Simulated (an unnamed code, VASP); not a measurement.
# K2S in two plane-wave programs

One calculation is typed for both programs; each brings its own data sets and cutoff. How far apart do they land?

Main program and level: unnamed code; plane waves, with VASP 6.6.1 beside it; relaxation of cell and atoms at LDA.

### Step 1. The structure

It takes space group Fm-3m (No. 225, cubic). The conventional cell has a = 7.199 Å, b = 7.199 Å, c = 7.199 Å, α = 90.00°, β = 90.00°, γ = 90.00°. Nearest to K lie 4 S at 3.12 Å. Nearest to S lie 8 K at 3.12 Å. Farther neighbours and most contacts between anions are not listed.

### Step 2. VASP: relaxation of cell and atoms, LDA

The relaxed volume is the usual yardstick between codes: its relative difference is about their pressure difference at one cell divided by the bulk modulus.

Lines of VASP's logs that name or quote its potential files are left out.

The input, INCAR:

```
SYSTEM = K2S
PREC = Accurate
ENCUT = 500
EDIFF = 1E-07
NELM = 100
ISMEAR = 0
SIGMA = 0.03
LREAL = .FALSE.
ALGO = Normal
GGA = CA
NBANDS = 18
LORBIT = 11
LWAVE = .FALSE.
LCHARG = .FALSE.
KPAR = 4
IBRION = 2
NSW = 50
ISIF = 3
EDIFFG = -0.002
```

The input, POSCAR:

```
K2S
1.0
    0.0000000000      3.5994272352      3.5994272352
    3.5994272352      0.0000000000      3.5994272352
    3.5994272352      3.5994272352      0.0000000000
K S
2 1
Direct
    0.7500000000      0.7500000000      0.7500000000
    0.2500000000      0.2500000000      0.2500000000
    0.0000000000      0.0000000000      0.0000000000
```

The input, KPOINTS:

```
Automatic mesh
0
Gamma
6 6 6
0 0 0
```

Potentials, in the order of the species: K_sv and S (LDA family, release 64).

Run with:

```sh
$ mpirun -np 4 vasp_std
```

Numbers of over 12 decimals in the logs are rounded to 6 here.

The program printed:

```text
[banner, memory and clock lines left out]
running    4 mpi-ranks, on    1 nodes
 distrk:  each k-point on    1 cores,    4 groups
 distr:  one band on    1 cores,    1 groups

 POSCAR found type information on POSCAR K S
 POSCAR found :  2 types and       3 ions
 LDA part: xc-table for (Slater(with rela. corr.)+CA(PZ))
 , standard interpolation
 POSCAR, INCAR and KPOINTS ok, starting setup
 FFT: planning ... GRIDC
 FFT: planning ... GRID_SOFT
 FFT: planning ... GRID
 WAVECAR not read
 entering main loop
       N       E                     dE             d eps       ncg     rms          rms(c)
DAV:   1     0.160225081381E+03    0.16023E+03   -0.10674E+04   576   0.112E+03
DAV:   2     0.241425551667E+01   -0.15781E+03   -0.15369E+03   622   0.339E+02
DAV:   3    -0.114411162123E+02   -0.13855E+02   -0.13811E+02  1038   0.733E+01
DAV:   4    -0.117860492690E+02   -0.34493E+00   -0.34474E+00   828   0.109E+01
DAV:   5    -0.117981112825E+02   -0.12062E-01   -0.12061E-01   934   0.141E+00    0.601E+00
DAV:   6    -0.105135532301E+02    0.12846E+01   -0.37578E+00   716   0.816E+00    0.524E+00
DAV:   7    -0.104222399579E+02    0.91313E-01   -0.90193E-01   742   0.344E+00    0.409E+00
DAV:   8    -0.104305521588E+02   -0.83122E-02   -0.36375E-01   628   0.259E+00    0.163E+00
DAV:   9    -0.104052867333E+02    0.25265E-01   -0.13314E-01   652   0.126E+00    0.523E-01
DAV:  10    -0.104069112412E+02   -0.16245E-02   -0.69459E-03   736   0.392E-01    0.150E-01
DAV:  11    -0.104068602415E+02    0.51000E-04   -0.11320E-03   808   0.116E-01    0.148E-01
DAV:  12    -0.104068818685E+02   -0.21627E-04   -0.89895E-05   686   0.462E-02    0.757E-02
DAV:  13    -0.104068822821E+02   -0.41363E-06   -0.36434E-05   864   0.268E-02    0.889E-03
DAV:  14    -0.104068829189E+02   -0.63678E-06   -0.14216E-06   722   0.928E-03    0.121E-02
DAV:  15    -0.104068826522E+02    0.26662E-06   -0.10123E-06   694   0.321E-03    0.588E-03
DAV:  16    -0.104068826371E+02    0.15175E-07   -0.15759E-07   512   0.203E-03
   1 F= -.10406883E+02 E0= -.10406883E+02  d E =-.104069E+02
 curvature:   0.00 expect dE= 0.000E+00 dE for cont linesearch  0.000E+00
 trial: gam= 0.00000 g(F)=  0.608E-50 g(S)=  0.283E-06 ort = 0.000E+00 (trialstep = 0.100E+01)
 search vector abs. value=  0.283E-06
 reached required accuracy - stopping structural energy minimisation
```

From OUTCAR (step 2):

```text
ion  position               nearest neighbor table
   1  0.750  0.750  0.750-   3 3.12   3 3.12   3 3.12   3 3.12   2 3.60   2 3.60   2 3.60   2 3.60
                             2 3.60   2 3.60
   2  0.250  0.250  0.250-   3 3.12   3 3.12   3 3.12   3 3.12   1 3.60   1 3.60   1 3.60   1 3.60
                             1 3.60   1 3.60
   3  0.000  0.000  0.000-   1 3.12   1 3.12   1 3.12   1 3.12   2 3.12   2 3.12   2 3.12   2 3.12

  LATTYP: Found a face centered cubic cell.
 ALAT       =     7.1988544704

 Subroutine GETGRP returns: Found 48 space group operations
 (whereof 48 operations were pure point group operations)

The static configuration has the point symmetry O_h .

 Found     16 irreducible k-points:

   k-points           NKPTS =     16   k-points in BZ     NKDIM =     16   number of bands    NBANDS=     18

   dimension x,y,z NGX =    40 NGY =   40 NGZ =   40
   dimension x,y,z NGXF=    80 NGYF=   80 NGZF=   80

   ENCUT  =  500.0 eV  36.75 Ry    6.06 a.u.   9.28  9.28  9.28*2*pi/ulx,y,z

   NELECT =      24.0000    total number of electrons

 k-points in reciprocal lattice and weights: Automatic mesh
   0.00000000  0.00000000  0.00000000       0.005
   0.16666667  0.00000000  0.00000000       0.037
   0.33333333  0.00000000  0.00000000       0.037
   0.50000000  0.00000000  0.00000000       0.019
   0.16666667  0.16666667  0.00000000       0.028
   0.33333333  0.16666667  0.00000000       0.111
   0.50000000  0.16666667  0.00000000       0.111
  -0.33333333  0.16666667  0.00000000       0.111
  -0.16666667  0.16666667  0.00000000       0.056
[...]
-0.33333333  0.33333333  0.16666667       0.111
  -0.33333333  0.50000000  0.16666667       0.056

 average (electrostatic) potential at core
       1 -35.8672       2 -35.8672       3 -89.4068

 E-fermi :  -0.1215

 k-point     1 :       0.0000    0.0000    0.0000
  band No.  band energies     occupation
    ...
      8     -12.5435      2.00000
      9      -9.9523      2.00000
     10      -0.6139      2.00000
     11      -0.6139      2.00000
     12      -0.6139      2.00000
     13       1.9944      0.00000
     14       4.9418      0.00000
     15       4.9418      0.00000
     16       7.2536      0.00000
     17       7.2536      0.00000
    ...

 k-point     2 :       0.1667    0.0000    0.0000
  band No.  band energies     occupation
    ...
      8     -12.5680      2.00000
      9      -9.8688      2.00000
     10      -0.8030      2.00000
     11      -0.5682      2.00000
     12      -0.5682      2.00000
     13       2.5974      0.00000
     14       5.0062      0.00000
     15       5.0062      0.00000
     16       6.6304      0.00000
     17       7.3787      0.00000
    ...

 k-point     3 :       0.3333    0.0000    0.0000
  band No.  band energies     occupation
    ...
      8     -12.6325      2.00000
      9      -9.7182      2.00000
     10      -0.9903      2.00000
     11      -0.4752      2.00000
     12      -0.4752      2.00000
     13       3.6557      0.00000
     14       5.2260      0.00000
     15       5.2260      0.00000
     16       5.6706      0.00000
     17       7.3052      0.00000
    ...

  Total       -0.0024237     -0.0024237     -0.0024237      0.0000000      0.0000000      0.0000000
  in kB       -0.0416345     -0.0416345     -0.0416345      0.0000000      0.0000000      0.0000000
  external PRESSURE =      -0.0416345 kB  Pullay stress =       0.0000000 kB

  energy-cutoff  :      500.00
  volume of cell :       93.27
      direct lattice vectors                 reciprocal lattice vectors
     0.000000000  3.599427235  3.599427235    -0.138910990  0.138910990  0.138910990
     3.599427235  0.000000000  3.599427235     0.138910990 -0.138910990  0.138910990
     3.599427235  3.599427235  0.000000000     0.138910990  0.138910990 -0.138910990

 POSITION                                       TOTAL-FORCE (eV/Angst)
 -----------------------------------------------------------------------------------
      5.39914      5.39914      5.39914        -0.000000     -0.000000     -0.000000
      1.79971      1.79971      1.79971         0.000000      0.000000      0.000000
      0.00000      0.00000      0.00000         0.000000      0.000000      0.000000
 -----------------------------------------------------------------------------------
    total drift:                               -0.000000     -0.000000      0.000000

  FREE ENERGIE OF THE ION-ELECTRON SYSTEM (eV)
  ---------------------------------------------------
  free  energy   TOTEN  =       -10.4068826371 eV

  energy  without entropy=      -10.4068826371  energy(sigma->0) =      -10.40688264

 reached required accuracy - stopping structural energy minimisation

 total charge
# of ion       s       p       d       tot
------------------------------------------
    1        1.968   5.561   0.044   7.573
    2        1.968   5.561   0.044   7.573
    3        1.316   2.402   0.000   3.717
--------------------------------------------------
tot          5.252  13.524   0.087  18.864

[... 3 further parts left out ...]
```

### Step 3. The unnamed code: relaxation of cell and atoms, LDA

The unnamed code runs on its default PAW (the set named soft_2) files.

The same cell, functional (in two slightly different forms), mesh and smearing now go to the unnamed code, which takes its cutoff from its data sets.

The input, input.yaml:

```yaml
crystal:
  lattice:
    - [0.0, 3.5994272352, 3.5994272352]
    - [3.5994272352, 0.0, 3.5994272352]
    - [3.5994272352, 3.5994272352, 0.0]
  atoms:
    - { symbol: K, position: [0.75, 0.75, 0.75] }
    - { symbol: K, position: [0.25, 0.25, 0.25] }
    - { symbol: S, position: [0.0, 0.0, 0.0] }
hamiltonian:
  xc: lda
  pseudopotentials: { kind: paw }
kpoints:
  mp_grid: { grid: [6, 6, 6] }
scf:
  occupations: { method: gaussian, width: 0.03 }
relax:
  f_tol: 0.01
  max_steps: 60
  cell: { stress_tol: 0.05 }
output:
  forces: true
  stress: true
```

Run with:

```sh
$ dft run input.yaml --threads 4 --pin off --max-ram 9216MiB --backend cpu --events-out ev --progress --plain --runs-dir out
```

The program printed:

```text
Engine: dft, aarch64-unknown-linux-gnu
Pseudopotentials: kind: paw
Pseudopotential: K, paw, valence charge 9, recommended cutoff 420 eV (normal), K.paw
Pseudopotential: S, paw, valence charge 6, recommended cutoff 420 eV (normal), S.paw
Functional definition: SPW92
  exchange = slater_x
  correlation = pw_c
Crystal: 3 atoms, lattice volume = 93.267 Å³
Basis set: ecut = 420 eV, 1837 PW (Γ)
Bands: 16, of which v1, the nominal top of the filled ones, is band 12 counted from 1 (11 counted from 0)
Symmetry: 48 space group operations
Space group: Fm-3m (ITA 225), of the structure as read, at distance tolerance 4.5e-5 Å
k-points: 16 of 216
Non-local potential: K, projectors of the file, l = 0: 3, l = 1: 2, l = 2: 2
Non-local potential: S, projectors of the file, l = 0: 2, l = 1: 2, l = 2: 2
PAW form: soft (Blöchl's): semilocal exchange-correlation on the pseudo side does not see the compensation charge
PAW frozen core: K, regenerated for the run's functional, and the local potential with it (the file was generated under x = pbe(κ = 0.804, μ = 0.219515), c = pbe(β = 0.066725))
PAW frozen core: S, regenerated for the run's functional, and the local potential with it (the file was generated under x = pbe(κ = 0.804, μ = 0.219515), c = pbe(β = 0.066725))
PAW one-centre angular grid: K, 110 points (default); XC on 64 Gauss nodes
PAW one-centre angular grid: S, 110 points (default); XC on 64 Gauss nodes
Initial density: superposition of atomic densities (neutral atoms: chi_scale 0, normalization atom), corrected by the library's trained network
Initial wavefunctions: pseudopotential atomic-orbital guess
Functional: x = slater, c = lda
SCF iter   1: F=—  HF=-3865.454157 eV  |F-HF|=—  |Δ(HF+E_count)|=         —  Δρ=5.47e-3  dr2=2.66e-2  ethr=1.77e-3  ⟨swp⟩=6.3  Hψ=1440  notcnv=0
preconditioner: auto → none  [insulator: Δε(μ)=2.204 eV  Ē_g=13.773 eV  σ=0.030 eV  W_gap=1.00  n_scr=14 (ndim 8)  ℏωp=17.2 eV  f_vac=0.125  D(μ)=0.00/eV (n_scr^D=0)  ε∞_Penn≈2.6]
SCF iter   2: F=—  HF=-3865.444953 eV  |F-HF|=—  |Δ(HF+E_count)|=   9.20e-3  Δρ=2.67e-3  dr2=3.24e-3  ethr=1.11e-4  ⟨swp⟩=2.6  Hψ=564  notcnv=0
SCF iter   3: F=—  HF=-3865.443994 eV  |F-HF|=—  |Δ(HF+E_count)|=   9.58e-4  Δρ=1.16e-3  dr2=8.54e-4  ethr=1.35e-5  ⟨swp⟩=2.0  Hψ=320  notcnv=0
SCF iter   4: F=—  HF=-3865.443748 eV  |F-HF|=—  |Δ(HF+E_count)|=   2.46e-4  Δρ=1.48e-4  dr2=1.57e-5  ethr=3.56e-6  ⟨swp⟩=2.0  Hψ=302  notcnv=0
SCF iter   5: F=—  HF=-3865.443744 eV  |F-HF|=—  |Δ(HF+E_count)|=   4.37e-6  Δρ=1.79e-5  dr2=1.73e-7  ethr=6.56e-8  ⟨swp⟩=2.1  Hψ=328  notcnv=0
SCF iter   6: F=-3865.443744 eV  HF=-3865.443744 eV  |F-HF|=3.08e-9  |Δ(HF+E_count)|=   8.60e-8  Δρ=2.10e-6  dr2=5.07e-9  ethr=4.17e-10  ⟨swp⟩=4.0  Hψ=887  notcnv=0
SCF 1 converged in 6 iterations: F = -3865.443744 eV  dr2 = 5.07e-9
  greatest PAW one-centre occupation: 0.985 electrons in one spin orbital (limit 2), on the K atom at site 1 (counted from 0), in its partial waves of l = 0
relax step   1: F+E_penalty+E_count = -3865.44374407 eV  Δ(F+E_penalty+E_count) = +0.000e0 eV  max|allowed force component| = 1.349e-17 eV/Å  Δτ_max = 0.0000 Å  P = -0.083 GPa  Ω = 93.267 Å³  (6 SCF iters, dr2 threshold 1.00e-7 eV, accepted)
[...]
relax step   2: F+E_penalty+E_count = -3865.44382614 eV  Δ(F+E_penalty+E_count) = -8.207e-5 eV  max|allowed force component| = 4.009e-17 eV/Å  Δτ_max = 0.0000 Å  P = -0.029 GPa  Ω = 93.051 Å³  energy of the carried Pulay correction = +6.405e-6 eV  (5 SCF iters, dr2 threshold 1.72e-8 eV, accepted)
[...]
relax step   3: F+E_penalty+E_count = -3865.44381930 eV  Δ(F+E_penalty+E_count) = +6.844e-6 eV  max|allowed force component| = 6.785e-17 eV/Å  Δτ_max = 0.0000 Å  P = -0.029 GPa  Ω = 93.051 Å³  stress off target by 2.90e-2 GPa  SCF on the basis re-selected at this cell (its energy is not comparable with the rows above)  (4 SCF iters)
basis re-selected at this cell: Δ(F+E_penalty+E_count) = +6.844e-6 eV, ΔP = -0.000 GPa vs the last step (what re-selecting the basis moved, of the pressure what is left beyond the Pulay correction that the steps carried, after the strain that the cell walked since its last selection, with what the two solves' SCF thresholds leave and, on support functions, any second-order correction that the steps lacked; it is no m [...]
SCF converged after 4 iterations
Free energy (F): -3865.443819 eV
Harris-Foulkes:  -3865.443819 eV  (|F-HF|=2.73e-12)
Internal energy: -3865.443819 eV  (E = F + TS)
E sigma→0 (E₀):  -3865.443819 eV
Fermi energy:    4.051593 eV
--- Per-component energies (eV) ---
  E_band       = -215.098338
  E_kinetic    = 616.321286
  E_local      = -1324.172135  (includes V_loc(G=0)·N_el)
  E_nonlocal   = 60.425584
  E_hartree    = 457.676031
  E_xc         = -363.365408
  E_vxc        = -416.323135  (∫ρ·V_xc dr)
  E_paw        = -2054.296588  (= ΣΔE_a)
  E_vpaw       = -66.701963  (= ΣTr[D̂ρ^β])
  E_aug_tail   = -0.000005  (compensation charges beyond the density's cutoff)
  E_ewald      = -1258.700783
  E_core_change = 0.668197  (= ΣΔE_core)
  E_smearing   = -0.000000  (= −TS)
  E_closure    = 0.000000  (closes the sum)
  Σ components = -3865.443819   (vs F -3865.443819, Δ=0.00e0)
--- Forces (eV/Å), atoms counted from 1 ---
  atom   1  K     -0.00000000    -0.00000000    -0.00000000
  atom   2  K      0.00000000     0.00000000     0.00000000
  atom   3  S     -0.00000000    -0.00000000     0.00000000
  max |Σ_I F_I| component: 9.25e-18 eV/Å
--- Stress (GPa, compression-positive) ---
       -0.028955      -0.000000      -0.000000
       -0.000000      -0.028955       0.000000
       -0.000000       0.000000      -0.028955
  P = ⅓ Tr σ = -0.0290 GPa (-0.290 kbar)
--- Relaxed structure (2 steps of the walk, 2 accepted, 1 SCFs on fresh bases) ---
  F+E_penalty+E_count = -3865.44381930 eV   max|allowed force component| = 6.785e-17 eV/Å   (the final SCF, on the basis selected at the relaxed cell)
  cell:  # Å, volume = 93.0511 Å³
    - [0, 3.596642, 3.596642]
    - [3.596642, 0, 3.596642]
    - [3.596642, 3.596642, 0]
  atoms:
    - { symbol: K, position: [0.750000, 0.750000, 0.750000] }
    - { symbol: K, position: [0.250000, 0.250000, 0.250000] }
    - { symbol: S, position: [0, 0, 0] }
```

Elapsed: 1.6 s, on 4 threads of Arm Neoverse V1, shared host; peak memory 0.35 GiB; 4.3 s of CPU time.

### Step 4. Comparison

Known differences besides the PAW data sets themselves: the two LDA forms differ slightly; both relaxations stop at a tolerance, which leaves soft axes loose, and VASP keeps its plane-wave basis; the cutoff is 420 eV in the unnamed code and 500 eV in VASP; the unnamed code makes its cores anew for this functional, VASP keeps those of its LDA data sets; the unnamed code adds a Pulay correction to the stress that steers its cell, VASP none. Total energies have different zeros and are not compared.

Both answers:

| quantity | unnamed code | VASP | difference |
| --- | --- | --- | --- |
| volume (Å³) | 93.05 | 93.27 | -0.23 % |
| edge a after relaxation, in the typed setting (Å) | 5.086 | 5.090 | -0.08 % |

The walks stopped with -0.03 GPa left in the unnamed code and 0.00 GPa in VASP; each walk ends within a tolerance, so the volume difference is uncertain by about these residues over the bulk modulus, most in soft cells.

### Step 5. What came out

* difference in volume (relaxation of cell and atoms, LDA): -0.23 %

In words: The difference in volume is -0.23 % (relaxation of cell and atoms, LDA), within the 1.2 % picked in this series as the mark of a large difference, as far as the stopping tolerances let one tell. How closely two codes agree says nothing of how well the functional describes the real material.

[Lines on the potential files, build, host, timing and source positions are cut from VASP's logs without a mark.]

[Logs are printed without paths, hosts, clocks, repeated set-up lines and the standing remarks that a program may print on its own settings, such as how far it seeks lower states.]

[Hosts, paths, dates, database ids (printed as entryN), source tags and the programs' standing remarks are cut or masked in the printed files.]
